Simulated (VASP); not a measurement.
# Rb2NiO2 (I4/mmm) in VASP: single point with r2SCAN+U

Aim: the single point of Rb2NiO2 with r2SCAN+U.

All numbers are computed with VASP 6.6.1; they aren't measurements. Logs are shortened: lines on timing, memory, paths and dates and some standing lists are left out, and cuts for length are marked.

## 1. The cell of the first run

It takes space group I4/mmm (No. 139, tetragonal). The conventional cell has a = 4.166 Å, b = 4.166 Å, c = 13.146 Å, α = 90.00°, β = 90.00°, γ = 90.00°. Rb (site symmetry 4mm) has 5 O at 2.86 to 2.97 Å and 4 Ni at 3.58 Å and 4 Rb at 3.86 Å within 3.9 Å. Ni (site symmetry 4/mmm) has 2 O at 1.67 Å within 2.2 Å. O (site symmetry 4mm) has 1 Ni at 1.67 Å within 2.2 Å.

## 2. Single point, r2SCAN+U, collinear spin, ferromagnetic start

Contents of POSCAR:

```
Rb2NiO2
1.0
   -2.0830001900      2.0830001900      6.5730005800
    2.0830001900     -2.0830001900      6.5730005800
    2.0830001900      2.0830001900     -6.5730005800
Rb Ni O
2 1 2
Direct
    0.3451000000      0.3451000000      0.0000000000
    0.6549000000      0.6549000000      0.0000000000
    0.0000000000      0.0000000000      0.0000000000
    0.1273000000      0.1273000000      0.0000000000
    0.8727000000      0.8727000000      0.0000000000
```

Contents of INCAR.step1:

```
ALGO     = Normal         # electronic algorithm
EDIFF    = 1E-5           # SCF threshold, eV
ENCUT    = 660            # plane-wave cutoff, eV
GGA      = PE             # functional
GGA_COMPAT= False        
ISMEAR   = 0              # smearing method
ISPIN    = 2              # spin polarisation
LASPH    = True           # aspherical terms in the spheres
LCHARG   = False          # write CHGCAR
LDAU     = True           # DFT+U
LDAUJ    = 0 0 0        
LDAUL    = -1 2 -1        # shell
LDAUTYPE = 2            
LDAUU    = 0 3 0          # U, eV
LMAXMIX  = 4              # l up to which the mixer works
LREAL    = False          # projectors in reciprocal space
LWAVE    = True           # write WAVECAR
MAGMOM   = 0 0 1.49 0.28 0.28 # initial moments
NBANDS   = 32             # bands
NELM     = 200            # most SCF steps
PREC     = Accurate       # precision mode
SIGMA    = 0.05           # smearing width, eV
```

Contents of INCAR.step2:

```
ALGO     = Normal         # electronic algorithm
EDIFF    = 1E-6           # SCF threshold, eV
ENCUT    = 660            # plane-wave cutoff, eV
GGA_COMPAT= False        
ISIF     = 2              # what is computed and relaxed
ISMEAR   = 0              # smearing method
ISPIN    = 2              # spin polarisation
ISTART   = 1            
LASPH    = True           # aspherical terms in the spheres
LCHARG   = False          # write CHGCAR
LDAU     = True           # DFT+U
LDAUJ    = 0 0 0        
LDAUL    = -1 2 -1        # shell
LDAUPRINT= 1            
LDAUTYPE = 2            
LDAUU    = 0 3 0          # U, eV
LMAXMIX  = 4              # l up to which the mixer works
LMIXTAU  = True         
LORBIT   = 11             # projections on sites
LREAL    = False          # projectors in reciprocal space
LWAVE    = False          # write WAVECAR
MAGMOM   = 0 0 1.49 0.28 0.28 # initial moments
METAGGA  = R2SCAN         # meta-GGA
NBANDS   = 32             # bands
NELM     = 200            # most SCF steps
PREC     = Accurate       # precision mode
SIGMA    = 0.05           # smearing width, eV
```

Contents of KPOINTS:

```
k-points
0
Gamma
  6 6 6
```

Potentials or basis: VASP PAW PBE potentials, release 64 (Rb_sv, Ni, O).

Run with:

```console
cat potpaw_PBE.64/Rb_sv/POTCAR potpaw_PBE.64/Ni/POTCAR potpaw_PBE.64/O/POTCAR > POTCAR
cp INCAR.step1 INCAR
mpirun -np 1 vasp_std > vasp.out
cp INCAR.step2 INCAR
mpirun -np 1 vasp_std > vasp.out
```

OUTCAR:

```text
EDIFF = 1E-6
   ENCUT = 660
   ISIF = 2
   ISMEAR = 0
   ISPIN = 2
   ISTART = 1
   LASPH = True
   LORBIT = 11
   LREAL = False
   METAGGA = R2SCAN
   NELM = 200
   PREC = Accurate

 ion  position               nearest neighbor table
   1  0.345  0.345  0.000-   4 2.86   5 2.97   5 2.97   5 2.97   5 2.97   3 3.58   3 3.58   3 3.58
                             3 3.58   2 3.86   2 3.86   2 3.86   2 3.86   2 4.07
   2  0.655  0.655  0.000-   5 2.86   4 2.97   4 2.97   4 2.97   4 2.97   3 3.58   3 3.58   3 3.58
                             3 3.58   1 3.86   1 3.86   1 3.86   1 3.86   1 4.07
   3  0.000  0.000  0.000-   4 1.67   5 1.67   1 3.58   2 3.58   2 3.58   2 3.58   1 3.58   1 3.58
                             2 3.58   1 3.58
   4  0.127  0.127  0.000-   3 1.67   1 2.86   2 2.97   2 2.97   2 2.97   2 2.97
   5  0.873  0.873  0.000-   3 1.67   2 2.86   1 2.97   1 2.97   1 2.97   1 2.97

  LATTYP: Found a body centered tetragonal cell.
 ALAT       =     4.1660003800
 C/A-ratio  =     3.1555448778

  Lattice vectors:

 A1 = (  -2.0830001900,   2.0830001900,   6.5730005800)
 A2 = (   2.0830001900,  -2.0830001900,   6.5730005800)
 A3 = (   2.0830001900,   2.0830001900,  -6.5730005800)

Analysis of symmetry for initial positions (statically):
=====================================================================
 Subroutine PRICEL returns:
 Original cell was already a primitive cell.

 Routine SETGRP: Setting up the symmetry group for a
 body centered tetragonal supercell.

 Subroutine GETGRP returns: Found 16 space group operations
 (whereof 16 operations were pure point group operations)
 out of a pool of 16 trial point group operations.

The static configuration has the point symmetry D_4h.

Analysis of symmetry for dynamics (positions and initial velocities):
=====================================================================
 Subroutine PRICEL returns:
 Original cell was already a primitive cell.

 Routine SETGRP: Setting up the symmetry group for a
 body centered tetragonal supercell.

[... 192 lines left out ...]
  o =  0.9491  v =  0.0000  0.0000  0.0000  0.0000  0.0000  1.0000  0.0000  0.0000  0.0000  0.0000      0.0000  0.0000  0.0000  0.0000  0.0000  0.0000  0.0000  0.0000  0.0000  0.0000
  o =  0.9492  v =  0.0000  0.0000  0.0000  0.0000  0.0000  0.0000 -0.0000 -0.0000 -0.0000  1.0000      0.0000  0.0000  0.0000  0.0000  0.0000  0.0000  0.0000  0.0000  0.0000  0.0000
  o =  0.9570  v =  1.0000  0.0000  0.0000  0.0000  0.0000  0.0000  0.0000  0.0000  0.0000  0.0000      0.0000  0.0000  0.0000  0.0000  0.0000  0.0000  0.0000  0.0000  0.0000  0.0000
  o =  0.9571  v =  0.0000  0.0000  0.0000 -0.0000  1.0000  0.0000  0.0000  0.0000  0.0000  0.0000      0.0000  0.0000  0.0000  0.0000  0.0000  0.0000  0.0000  0.0000  0.0000  0.0000
  o =  1.0067  v =  0.0000  0.1545 -0.0000 -0.9880 -0.0000  0.0000  0.0000  0.0000  0.0000  0.0000      0.0000  0.0000  0.0000  0.0000  0.0000  0.0000  0.0000  0.0000  0.0000  0.0000
  o =  1.0067  v =  0.0000  0.9880 -0.0000  0.1545 -0.0000  0.0000  0.0000  0.0000  0.0000  0.0000      0.0000  0.0000  0.0000  0.0000  0.0000  0.0000  0.0000  0.0000  0.0000  0.0000

 number of electron      39.9999995 magnetization       2.0000000

 Free energy of the ion-electron system (eV)
  ---------------------------------------------------
  ext. energy  EPLUGINS =         0.00000000
  ---------------------------------------------------
  free energy    TOTEN  =       -56.98789684 eV

  energy without entropy =      -56.98789684  energy(sigma->0) =      -56.98789684

 E-fermi :   0.0557     XC(G=0):  -8.8928

 val. band max:       -0.2270261074   @ k =   0.3333   0.3333   0.1667
 cond. band min:       2.5855471783   @ k =  -0.1667   0.3333   0.1667
 fundamental gap:      2.8125732857
 Fermi energy:         0.0556885884

 spin component 1

 k-point     1 :       0.0000    0.0000    0.0000
  band No.  band energies     occupation
      1     -26.3901      1.00000
      2     -26.2877      1.00000
      3     -17.8344      1.00000
      4     -17.2104      1.00000
      5     -10.3833      1.00000
      6      -9.9163      1.00000
[... 1673 lines left out ...]
     31      10.3190      0.00000
     32      10.7973      0.00000

 [... further k-points ...]

------------------------ aborting loop because EDIFF is reached ----------------------------------------

  FORCE on cell =-STRESS in cart. coord.  units (eV):
  Direction    XX          YY          ZZ          XY          YZ          ZX
  --------------------------------------------------------------------------------------
  -------------------------------------------------------------------------------------
  Total       -0.3548537     -0.3548537      0.9421386      0.0000000      0.0000000      0.0000000
  in kB       -4.9837664     -4.9837664     13.2319271      0.0000000      0.0000000      0.0000000
  external PRESSURE =       1.0881314 kB  Pullay stress =       0.0000000 kB

 VOLUME and BASIS-vectors are now :
 -----------------------------------------------------------------------------
  energy-cutoff  :      660.00
  volume of cell :      114.08
      direct lattice vectors                 reciprocal lattice vectors
    -2.083000190  2.083000190  6.573000580     0.000000000  0.240038384  0.076068759
     2.083000190 -2.083000190  6.573000580     0.240038384  0.000000000  0.076068759
     2.083000190  2.083000190 -6.573000580     0.240038384  0.240038384  0.000000000

 POSITION                                       TOTAL-FORCE (eV/Angst)
 -----------------------------------------------------------------------------------
      0.00000      0.00000      4.53669        -0.000000     -0.000000      0.020418
      0.00000      0.00000      8.60932        -0.000000     -0.000000     -0.020418
      0.00000      0.00000      0.00000        -0.000000     -0.000000      0.000000
      0.00000      0.00000      1.67349        -0.000000     -0.000000      0.358262
      0.00000      0.00000     11.47252         0.000000      0.000000     -0.358262
 -----------------------------------------------------------------------------------
    total drift:                                0.000000      0.000000     -0.000000

  FREE ENERGIE OF THE ION-ELECTRON SYSTEM (eV)
  ---------------------------------------------------
  free  energy   TOTEN  =       -56.9878968356 eV

  energy  without entropy=      -56.9878968356  energy(sigma->0) =      -56.98789684

 total charge

# of ion       s       p       d       tot
------------------------------------------
    1        1.943   5.405   0.030   7.378
    2        1.943   5.405   0.030   7.378
    3        0.649   0.669   8.241   9.559
    4        1.566   3.421   0.000   4.987
    5        1.566   3.421   0.000   4.987
--------------------------------------------------
tot          7.667  18.322   8.300  34.290

 magnetization (x)

# of ion       s       p       d       tot
------------------------------------------
    1       -0.000   0.000   0.000  -0.000
    2       -0.000   0.000   0.000  -0.000
    3       -0.001  -0.012   1.455   1.442
    4        0.005   0.253   0.000   0.258
    5        0.005   0.253   0.000   0.258
--------------------------------------------------
tot          0.008   0.494   1.455   1.958
```

OUTCAR.step1:

```text
EDIFF = 1E-5
   ENCUT = 660
   GGA = PE
   ISMEAR = 0
[... 1941 lines left out ...]
      0.00000      0.00000      8.60932        -0.000000     -0.000000     -0.107238
      0.00000      0.00000      0.00000        -0.000000     -0.000000      0.000000
      0.00000      0.00000      1.67349         0.000000      0.000000      0.528330
      0.00000      0.00000     11.47252        -0.000000     -0.000000     -0.528330
 -----------------------------------------------------------------------------------
    total drift:                                0.000000      0.000000     -0.000000

  FREE ENERGIE OF THE ION-ELECTRON SYSTEM (eV)
  ---------------------------------------------------
  free  energy   TOTEN  =       -21.5642692975 eV

  energy  without entropy=      -21.5642692975  energy(sigma->0) =      -21.56426930
```

OSZICAR.step1:

```text
N       E                     dE             d eps       ncg     rms          rms(c)
DAV:   1     0.357571012368E+03    0.35757E+03   -0.20291E+04  3840   0.141E+03
DAV:   2     0.154671821694E+02   -0.34210E+03   -0.31524E+03  4168   0.328E+02
DAV:   3    -0.257504252032E+02   -0.41218E+02   -0.40663E+02  4888   0.123E+02
DAV:   4    -0.279681185043E+02   -0.22177E+01   -0.22114E+01  5904   0.213E+01
DAV:   5    -0.280169460544E+02   -0.48828E-01   -0.48824E-01  5216   0.305E+00    0.266E+01
DAV:   6    -0.252835950801E+02    0.27334E+01   -0.62850E+01  4768   0.870E+01    0.343E+01
DAV:   7    -0.214240968367E+02    0.38595E+01   -0.16335E+01  4936   0.548E+01    0.852E+00
DAV:   8    -0.216564896859E+02   -0.23239E+00   -0.25758E+00  5096   0.947E+00    0.601E+00
DAV:   9    -0.215528221475E+02    0.10367E+00   -0.41720E-01  5456   0.948E+00    0.194E+00
DAV:  10    -0.215619331782E+02   -0.91110E-02   -0.70593E-02  4904   0.160E+00    0.562E-01
DAV:  11    -0.215627559587E+02   -0.82278E-03   -0.10433E-02  5432   0.130E+00    0.206E-01
DAV:  12    -0.215638972778E+02   -0.11413E-02   -0.27284E-03  4416   0.306E-01    0.131E-01
DAV:  13    -0.215641623028E+02   -0.26503E-03   -0.61450E-04  4688   0.222E-01    0.476E-02
DAV:  14    -0.215642478676E+02   -0.85565E-04   -0.15099E-04  4744   0.806E-02    0.167E-02
DAV:  15    -0.215642644413E+02   -0.16574E-04   -0.16257E-05  3768   0.308E-02    0.977E-03
DAV:  16    -0.215642692975E+02   -0.48562E-05   -0.50033E-06  3336   0.214E-02
   1 F= -.21564269E+02 E0= -.21564269E+02  d E =-.697450E-14  mag=     2.0000
```

It took 1.7 h on 1 thread of Intel Xeon 8259CL, shared host; peak memory 0.9 GiB.

Results:

```yaml
Free_energy: -56.9879 eV
Pressure: 0.1 GPa
Largest_force: 0.358 eV/Å
Band_gap_on_the_k_mesh: 2.81 eV (least direct gap 2.98 eV)
Net_moment: 2.00 μB per cell
Site_moments: Rb -0.00; Ni +1.44; O +0.26 μB
Valence_electrons_inside_the_program's_atomic_spheres: Rb 7.38; Ni 9.56; O 4.99
```

Forces on the atoms (eV/Å):
```
Rb   0.000  0.000  0.020
Rb   0.000  0.000 -0.020
Ni   0.000  0.000  0.000
O    0.000  0.000  0.358
O    0.000  0.000 -0.358
```

Stress tensor (GPa, compression positive):
```
-0.50  0.00  0.00
 0.00 -0.50  0.00
 0.00  0.00  1.32
```

Eigenvalues of the final occupation matrices:
| site | spin | trace | eigenvalues |
| --- | --- | --- | --- |
| site 3 d | 1 | 4.86 | 0.94 0.96 0.96 1.01 1.01 |
| site 3 d | 2 | 3.41 | 0.30 0.30 0.91 0.95 0.95 |

Caveat: the PAW data sets were made with another functional, which shifts forces and pressure a little; a cell with one magnetic atom can't hold antiferromagnetic order, which such compounds often take.
